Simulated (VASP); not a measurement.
# RbLuS2 (R-3m) in VASP: further runs

Runs on RbLuS2. Level: PBEsol. Tasks: single point.

Program: VASP 6.6.1. These are calculated values, not measurements. Logs are shortened: lines on timing, memory, paths and dates and some standing lists are left out, and cuts for length are marked.

### Step 1. The cell of the first run

Symmetry: R-3m, No. 166, trigonal system. The conventional cell has a = 3.937 Å, b = 3.937 Å, c = 22.529 Å, α = 90.00°, β = 90.00°, γ = 120.00°. Rb (site symmetry -3m) has 6 S at 3.25 Å and 6 Rb at 3.94 Å and 6 Lu at 4.39 Å within 4.4 Å. Lu (site symmetry -3m) has 6 S at 2.69 Å within 3.5 Å. Within 3.5 Å of S (site symmetry 3m) lie 3 Lu at 2.69 Å and 3 Rb at 3.25 Å.

### Step 2. Single point, PBEsol (25.20 Å³/atom)

INCAR

```
SYSTEM = RbLuS2
PREC = Accurate
ENCUT = 520
EDIFF = 1E-7
ISMEAR = -1
SIGMA = 0.01
LREAL = .FALSE.
LASPH = .TRUE.
NELM = 100
ALGO = Normal
ISIF = 2
LWAVE = .FALSE.
LCHARG = .TRUE.
GGA = PS
LELF = .TRUE.
LVHAR = .TRUE.
NBANDS = 31
```

KPOINTS

```
Automatic mesh
0
G
  9 9 9
  0 0 0
```

POSCAR

```
RbLuS2
1.0
    1.9685289001      1.1365306904      7.5097834688
   -1.9685289001      1.1365306904      7.5097834688
    0.0000000000     -2.2730613808      7.5097834688
Rb Lu S
1 1 2
Direct
    0.0000000000      0.0000000000      0.0000000000
    0.5000000000      0.5000000000      0.5000000000
    0.2303000000      0.2303000000      0.2303000000
    0.7697000000      0.7697000000      0.7697000000
```

Potentials or basis: VASP PAW PBE potentials, release 64 (Rb_sv, Lu, S).

Command:

```sh
$ cat potpaw_PBE.64/Rb_sv/POTCAR potpaw_PBE.64/Lu/POTCAR potpaw_PBE.64/S/POTCAR > POTCAR
$ mpirun -np 1 vasp_std > vasp.out
```

OUTCAR:

```text
SYSTEM = RbLuS2
   PREC = Accurate
   ENCUT = 520
   EDIFF = 1E-7
   ISMEAR = -1
   LREAL = .FALSE.
   LASPH = .TRUE.
   NELM = 100
   ISIF = 2
   GGA = PS

 ion  position               nearest neighbor table
   1  0.000  0.000  0.000-   4 3.25   4 3.25   3 3.25   3 3.25   4 3.25   3 3.25   2 4.39   2 4.39
                             2 4.39   2 4.39   2 4.39   2 4.39
   2  0.500  0.500  0.500-   3 2.69   3 2.69   4 2.69   4 2.69   3 2.69   4 2.69   1 4.39   1 4.39
                             1 4.39   1 4.39   1 4.39   1 4.39
   3  0.230  0.230  0.230-   2 2.69   2 2.69   2 2.69   1 3.25   1 3.25   1 3.25
   4  0.770  0.770  0.770-   2 2.69   2 2.69   2 2.69   1 3.25   1 3.25   1 3.25

  LATTYP: Found a trigonal (rhomboedric) cell.
 ALAT       =     7.8462510659
 COS(alpha) =     0.8741105940

  Lattice vectors:

 A1 = (   1.9685289001,   1.1365306904,   7.5097834688)
 A2 = (  -1.9685289001,   1.1365306904,   7.5097834688)
 A3 = (   0.0000000000,  -2.2730613808,   7.5097834688)

Analysis of symmetry for initial positions (statically):
=====================================================================
 Subroutine PRICEL returns:
 Original cell was already a primitive cell.

 Routine SETGRP: Setting up the symmetry group for a
 trigonal (rhombohedral) supercell.

 Subroutine GETGRP returns: Found 12 space group operations
 (whereof 12 operations were pure point group operations)
 out of a pool of 12 trial point group operations.

The static configuration has the point symmetry D_3d.

Analysis of symmetry for dynamics (positions and initial velocities):
=====================================================================
 Subroutine PRICEL returns:
 Original cell was already a primitive cell.

 Routine SETGRP: Setting up the symmetry group for a
 trigonal (rhombohedral) supercell.

 Subroutine GETGRP returns: Found 12 space group operations
 (whereof 12 operations were pure point group operations)
 out of a pool of 12 trial point group operations.

The dynamic configuration has the point symmetry D_3d.

 Subroutine INISYM returns: Found 12 space group operations
 (whereof 12 operations are pure point group operations),
 and found     1 'primitive' translations

----------------------------------------------------------------------------------------

                                     Primitive cell

  volume of cell :     100.8095

  direct lattice vectors                    reciprocal lattice vectors
     1.968528900  1.136530690  7.509783469     0.253996779  0.146645109  0.044386544
    -1.968528900  1.136530690  7.509783469    -0.253996779  0.146645109  0.044386544
     0.000000000 -2.273061381  7.509783469     0.000000000 -0.293290217  0.044386544

  length of vectors
     7.846251066  7.846251066  7.846251066     0.296629933  0.296629933  0.296629933

  position of ions in fractional coordinates (direct lattice)
     0.000000000  0.000000000  0.000000000
     0.500000000  0.500000000  0.500000000
     0.230300000  0.230300000  0.230300000
     0.769700000  0.769700000  0.769700000

  ion indices of the primitive-cell ions
   primitive index   ion index
                 1           1
                 2           2
                 3           3
                 4           4

----------------------------------------------------------------------------------------

 KPOINTS: Automatic mesh

Automatic generation of k-mesh.
 Grid dimensions read from file:
 generate k-points for:    9    9    9

 Generating k-lattice:

  Cartesian coordinates                     Fractional coordinates (reciprocal lattice)
     0.028221864  0.016293901  0.004931838     0.111111111  0.000000000  0.000000000
    -0.028221864  0.016293901  0.004931838     0.000000000  0.111111111  0.000000000
     0.000000000 -0.032587802  0.004931838     0.000000000  0.000000000  0.111111111

  Length of vectors
     0.032958881  0.032958881  0.032958881

  Shift w.r.t. Gamma in fractional coordinates (k-lattice)
     0.000000000  0.000000000  0.000000000

 Subroutine IBZKPT returns following result:
 ===========================================

 Found     85 irreducible k-points:

 Following reciprocal coordinates:
            Coordinates               Weight
  0.000000  0.000000  0.000000      1.000000
  0.111111  0.000000  0.000000      6.000000
  0.222222 -0.000000  0.000000      6.000000
  0.333333  0.000000  0.000000      6.000000
  0.444444 -0.000000  0.000000      6.000000
  0.111111  0.111111  0.000000      6.000000
[... 16 lines left out ...]
 -0.333333  0.333333  0.000000      6.000000
  0.444444  0.444444  0.000000      6.000000
 [... further k-points ...]
   k-points           NKPTS =     85   k-points in BZ     NKDIM =     85   number of bands    NBANDS=     31
   number of dos      NEDOS =    301   number of ions     NIONS =      4
   total plane-waves  NPLWV = 216000
   dimension x,y,z NGX =    60 NGY =   60 NGZ =   60
   dimension x,y,z NGXF=   120 NGYF=  120 NGZF=  120
   ions per type =               1   1   2
   NGX,Y,Z   is equivalent  to a cutoff of  12.71, 12.71, 12.71 a.u.
   NGXF,Y,Z  is equivalent  to a cutoff of  25.43, 25.43, 25.43 a.u.
 SYSTEM =  RbLuS2
   PREC   = accura    normal or accurate (medium, high low for compatibility)
   ISTART =      0    job   : 0-new  1-cont  2-samecut
   ICHARG =      2    charge: 1-file 2-atom 10-const
   ISPIN  =      1    spin polarized calculation?
   LNONCOLLINEAR =      F non collinear calculations
   LSORBIT =      F    spin-orbit coupling
   LASPH  =      T    aspherical Exc in radial PAW
   ENCUT  =  520.0 eV  38.22 Ry    6.18 a.u.  14.59 14.59 14.59*2*pi/ulx,y,z
   NELM   =    100;   NELMIN=  2; NELMDL= -5     # of ELM steps
   EDIFF  = 0.1E-06   stopping-criterion for ELM
   LREAL  =      F    real-space projection
   EDIFFG = 0.1E-05   stopping-criterion for IOM
   NSW    =      0    number of steps for IOM
   IBRION =     -1    ionic relax: 0-MD 1-quasi-New 2-CG
   NFREE  =      0    steps in history (QN), initial steepest desc. (CG)
   ISIF   =      2    stress and relaxation
   ISYM   =      2    0-nonsym 1-usesym 2-fastsym
   POTIM  = 0.5000    time-step for ionic-motion
   TEBEG  =    0.0;   TEEND  =   0.0 temperature during run
   PSTRESS=    0.0 pullay stress
   NELECT =      46.0000    total number of electrons
   NUPDOWN=      -1.0000    fix difference up-down
   EMIN   =  10.00;   EMAX   =-10.00  energy-range for DOS
   EFERMI =   0.00;   METHOD = LEGACY
   ISMEAR =    -1;   SIGMA  =   0.01  broadening in eV -4-tet -1-fermi 0-gaus
   EFERMI_NEDOS =   21; number of points for ismear=-14 and -15
   IALGO  =     38    algorithm
   IMIX   =      4    mixing-type and parameters
     AMIX     =   0.40;   BMIX     =  1.00
     AMIX_MAG =   1.60;   BMIX_MAG =  1.00
  volume/ion in A,a.u.               =      25.20       170.07
  Fermi-wavevector in a.u.,A,eV,Ry     =   1.260357  2.381729 21.612850  1.588500
  Thomas-Fermi vector in A             =   2.393871
   LORBIT       =      0    0 simple, 1 ext, 2 COOP (PROOUT), +10 PAW based schemes
   GGA     = PS    functional components
   LHFCALC =     F    Hartree Fock is set to
   AEXX    =    0.0000 exact exchange contribution
   IVDW    =     0    specifies the selected vdW correction
   LEPSILON=     F    determine dielectric tensor
   LRPA    =     F    only Hartree local field effects (RPA)
 non-spin polarized calculation
  energy-cutoff  :      520.00
  volume of cell :      100.81
 maximum number of plane-waves:      2751
   NGX = 29   NGY = 29   NGZ = 29

 number of electron      45.9999998 magnetization

 Free energy of the ion-electron system (eV)
  ---------------------------------------------------
  ext. energy  EPLUGINS =         0.00000000
  ---------------------------------------------------
  free energy    TOTEN  =       -22.12225301 eV

  energy without entropy =      -22.12225301  energy(sigma->0) =      -22.12225301

 E-fermi :   2.3319     XC(G=0):  -9.6015

 val. band max:        1.9547893332   @ k =   0.0000   0.0000   0.0000
 cond. band min:       4.0638624731   @ k =  -0.4444  -0.4444   0.1111
 fundamental gap:      2.1090731399
 Fermi energy:         2.3318595810

 k-point     1 :       0.0000    0.0000    0.0000
  band No.  band energies     occupation
      1     -52.9615      2.00000
      2     -23.9860      2.00000
      3     -23.7099      2.00000
      4     -23.5912      2.00000
      5     -23.5912      2.00000
      6      -9.8948      2.00000
[... 23 lines left out ...]
     30       7.6359      0.00000
     31       8.4399      0.00000

 k-point     2 :       0.1111    0.0000    0.0000
  band No.  band energies     occupation
      1     -52.9611      2.00000
      2     -23.9777      2.00000
      3     -23.7064      2.00000
      4     -23.6079      2.00000
      5     -23.5948      2.00000
      6      -9.8200      2.00000
[... 23 lines left out ...]
     30       8.2534      0.00000
     31       8.6357      0.00000

 k-point     3 :       0.2222   -0.0000    0.0000
  band No.  band energies     occupation
      1     -52.9601      2.00000
      2     -23.9568      2.00000
      3     -23.6977      2.00000
      4     -23.6497      2.00000
      5     -23.6039      2.00000
      6      -9.6228      2.00000
[... 23 lines left out ...]
     30       8.0189      0.00000
     31       9.1013      0.00000

 k-point     4 :       0.3333    0.0000    0.0000
  band No.  band energies     occupation
      1     -52.9590      2.00000
      2     -23.9328      2.00000
      3     -23.6989      2.00000
      4     -23.6854      2.00000
      5     -23.6143      2.00000
      6      -9.4637      2.00000
[... 635 lines left out ...]
     30       8.9795      0.00000
     31       9.3514      0.00000

 k-point    23 :      -0.3333    0.3333    0.0000
  band No.  band energies     occupation
      1     -52.9577      2.00000
      2     -23.9053      2.00000
      3     -23.6878      2.00000
      4     -23.6876      2.00000
      5     -23.6765      2.00000
      6      -9.1501      2.00000
[... 23 lines left out ...]
     30       8.9891      0.00000
     31       9.2652      0.00000

 k-point    24 :       0.4444    0.4444    0.0000
  band No.  band energies     occupation
      1     -52.9583      2.00000
      2     -23.9164      2.00000
      3     -23.7283      2.00000
      4     -23.6803      2.00000
      5     -23.6210      2.00000
      6      -9.3503      2.00000
[... 23 lines left out ...]
     30       8.5786      0.00000
     31       9.1518      0.00000

 [... further k-points ...]

------------------------ aborting loop because EDIFF is reached ----------------------------------------

  FORCE on cell =-STRESS in cart. coord.  units (eV):
  Direction    XX          YY          ZZ          XY          YZ          ZX
  --------------------------------------------------------------------------------------
  -------------------------------------------------------------------------------------
  Total        0.1000161      0.1000161      0.3315606      0.0000000      0.0000000     -0.0000000
  in kB        1.5895664      1.5895664      5.2695301      0.0000000      0.0000000     -0.0000000
  external PRESSURE =       2.8162210 kB  Pullay stress =       0.0000000 kB

 VOLUME and BASIS-vectors are now :
 -----------------------------------------------------------------------------
  energy-cutoff  :      520.00
  volume of cell :      100.81
      direct lattice vectors                 reciprocal lattice vectors
     1.968528900  1.136530690  7.509783469     0.253996779  0.146645109  0.044386544
    -1.968528900  1.136530690  7.509783469    -0.253996779  0.146645109  0.044386544
     0.000000000 -2.273061381  7.509783469     0.000000000 -0.293290217  0.044386544

 POSITION                                       TOTAL-FORCE (eV/Angst)
 -----------------------------------------------------------------------------------
      0.00000      0.00000      0.00000         0.000000      0.000000     -0.000000
      0.00000      0.00000     11.26468        -0.000000      0.000000     -0.000000
      0.00000      0.00000      5.18851         0.000000     -0.000000      0.027626
      0.00000      0.00000     17.34084         0.000000      0.000000     -0.027626
 -----------------------------------------------------------------------------------
    total drift:                               -0.000000      0.000000      0.000000

  FREE ENERGIE OF THE ION-ELECTRON SYSTEM (eV)
  ---------------------------------------------------
  free  energy   TOTEN  =       -22.1222530094 eV

  energy  without entropy=      -22.1222530094  energy(sigma->0) =      -22.12225301
```

Run time: 14 min. Hardware: 1 thread of Intel Xeon Platinum 8488C (Sapphire Rapids), shared host; peak memory 0.67 GiB.

What came out:

```yaml
Free_energy: -22.1223 eV
Pressure: 0.3 GPa
Largest_force: 0.028 eV/Å
Band_gap_on_the_k_mesh: 2.11 eV (least direct gap 2.91 eV)
```

Forces in eV/Å, atoms in the order of the input:
```
Rb   0.000  0.000  0.000
Lu   0.000  0.000  0.000
S    0.000  0.000  0.028
S    0.000  0.000 -0.028
```

Stress tensor (GPa, compression positive):
```
0.16 0.00 0.00
0.00 0.16 0.00
0.00 0.00 0.53
```

Levels at points of the mesh, in eV from the valence-band top:
```tsv
k point	band 20	band 21	band 22	band 23	band 24	band 25	band 26	band 27
(0.00, 0.00, 0.00)	-1.83	-0.27	0.00	0.00	3.14	3.63	3.63	3.64
```

Caveat: the PAW data sets were made with another functional, which shifts forces and pressure a little; spin-orbit coupling is left out, which moves the levels of the heavy elements.

[end of part 1 of 2]
